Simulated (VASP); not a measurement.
MgTe (zinc blende): computed properties

All values below come from PBE GGA, VASP's PBE PAW potentials (set 64) (plane waves; VASP 6.6.1).

- space group = F-43m (216)
- cell = a = 6.508 Å, b = 6.508 Å, c = 6.508 Å, α = 90.00°, β = 90.00°, γ = 90.00°
- volume per atom = 34.45 Å³/atom
- band gap (over mesh and band path) = 2.32 eV
- smallest direct gap (over mesh and band path) = 2.32 eV
- Hill bulk modulus = 34.2 GPa
- Hill shear modulus = 12.6 GPa
- Poisson's ratio = 0.336
- band-edge character without spin-orbit coupling = direct, Γ to Γ
- band gap with spin-orbit coupling = 2.06 eV
- density = 3.66 g/cm³
- optical Γ-point spectrum (without LO–TO splitting, which raises the LO mode) = 230 (×3) cm⁻¹
- C11 = 44.5 GPa
- C12 = 29.1 GPa
- C44 = 17.6 GPa

```
CELL_PARAMETERS angstrom
      0.00000     3.25378     3.25378
      3.25378     0.00000     3.25378
      3.25378     3.25378     0.00000
ATOMIC_POSITIONS crystal
  Mg 0.00000 0.00000 0.00000
  Te 0.25000 0.25000 0.25000
```

Measured: gap 3.67 eV at 2 K (computed value off by -1.35 eV), as given by arXiv:1206.3780.  Unless said otherwise, spin-orbit coupling is left out, though it shifts the bands of the heavy elements here.

The compound is MgTe in the zinc blende structure, whereas wurtzite is the usual form. It was relaxed first. Symmetry was kept, so distortions that lower it aren't found.
